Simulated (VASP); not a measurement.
Li16TeS7 (a cell with a defect): electric field gradients with PBE

Crystal: Li16TeS7 (a cell with a defect).

```xyz
24
Lattice="0.0000 5.6890 5.6890 5.6890 0.0000 5.6890 5.6890 5.6890 0.0000" Properties=species:S:1:pos:R:3 pbc="T T T"
Li    1.4223    1.4223    1.4223
Li    4.2668    4.2668    1.4223
Li    4.2668    1.4223    4.2668
Li    7.1113    4.2668    4.2668
Li    1.4223    4.2668    4.2668
Li    4.2668    7.1113    4.2668
Li    4.2668    4.2668    7.1113
Li    7.1113    7.1113    7.1113
Li    4.2668    4.2668    4.2668
Li    7.1113    7.1113    4.2668
Li    7.1113    4.2668    7.1113
Li    9.9558    7.1113    7.1113
Li    4.2668    7.1113    7.1113
Li    7.1113    9.9558    7.1113
Li    7.1113    7.1113    9.9558
Li    9.9558    9.9558    9.9558
Te    0.0000    0.0000    0.0000
S     2.8445    2.8445    0.0000
S     2.8445    0.0000    2.8445
S     5.6890    2.8445    2.8445
S     0.0000    2.8445    2.8445
S     2.8445    5.6890    2.8445
S     2.8445    2.8445    5.6890
S     5.6890    5.6890    5.6890
```

```yaml
Program: VASP 6.6.1
Task: electric field gradients
Functional: PBE
Potentials_or_basis: VASP PAW PBE potentials, release 64 (Li_sv, Te, S)
Cutoff: 520 eV
k_mesh: 3 × 3 × 3
Occupations: fermi-dirac, width 0.01 eV
Spin: no spin polarisation
Dipole_correction: no
Further_INCAR_settings: LREAL = Auto; ALGO = Normal; EDIFF = 1e-08; NBANDS = 66
```

| Quantity | Value |
| --- | --- |
| Largest force | 0.988 eV/Å |
| Band gap on the k mesh | 3.02 eV, direct |

Forces on the atoms (eV/Å):
```
Li   0.570  0.570  0.570
Li  -0.570 -0.570  0.570
Li  -0.570  0.570 -0.570
Li   0.002 -0.002 -0.002
Li   0.570 -0.570 -0.570
Li  -0.002  0.002 -0.002
Li  -0.002 -0.002  0.002
Li   0.002  0.002  0.002
Li  -0.002 -0.002 -0.002
Li   0.002  0.002 -0.002
Li   0.002 -0.002  0.002
Li  -0.570  0.570  0.570
Li  -0.002  0.002  0.002
Li   0.570 -0.570  0.570
Li   0.570  0.570 -0.570
Li  -0.570 -0.570 -0.570
Te   0.000  0.000  0.000
S    0.000  0.000  0.000
S    0.000  0.000  0.000
S    0.000  0.000  0.000
S    0.000  0.000  0.000
S    0.000  0.000  0.000
S    0.000  0.000  0.000
S    0.000  0.000  0.000
```

Levels at points of the mesh, in eV from the valence-band top:
| k point | band 46 | band 47 | band 48 | band 49 | band 50 | band 51 |
| --- | --- | --- | --- | --- | --- | --- |
| (0.00, 0.00, 0.00) | 0.00 | 0.00 | 0.00 | 3.02 | 3.02 | 3.36 |

Electric field gradients, principal values (V/Å²):
| atom | Vxx | Vyy | Vzz |
| --- | --- | --- | --- |
| 1 Li | -0.304 | -0.304 | 0.608 |
| 2 Li | -0.287 | -0.304 | 0.591 |
| 3 Li | -0.287 | -0.304 | 0.591 |
| 4 Li | -0.004 | -0.012 | 0.015 |
| 5 Li | -0.287 | -0.304 | 0.591 |
| 6 Li | -0.004 | -0.012 | 0.015 |
| 7 Li | -0.004 | -0.012 | 0.015 |
| 8 Li | -0.004 | -0.004 | 0.007 |
| 9 Li | -0.004 | -0.004 | 0.007 |
| 10 Li | -0.004 | -0.012 | 0.015 |
| 11 Li | -0.004 | -0.012 | 0.015 |
| 12 Li | -0.287 | -0.304 | 0.591 |
| 13 Li | -0.004 | -0.012 | 0.015 |
| 14 Li | -0.287 | -0.304 | 0.591 |
| 15 Li | -0.287 | -0.304 | 0.591 |
| 16 Li | -0.304 | -0.304 | 0.608 |
| 17 Te | 0.000 | 0.000 | 0.001 |
| 18 S | -0.081 | -1.049 | 1.130 |
| 19 S | -0.081 | -1.049 | 1.130 |
| 20 S | -0.082 | -1.049 | 1.131 |
| 21 S | -0.081 | -1.049 | 1.130 |
| 22 S | -0.082 | -1.049 | 1.131 |
| 23 S | -0.082 | -1.049 | 1.131 |
| 24 S | 0.000 | 0.000 | -0.001 |

Run time: 2.5 min on 1 thread of Intel(R) Xeon(R) Platinum 8488C (Sapphire Rapids), on a shared host, peak memory 0.5 GiB.

Caveat: spin-orbit coupling is left out, which moves the levels of the heavy elements. Expect the measured gap to be larger: semilocal functionals such as PBE lack the derivative discontinuity.
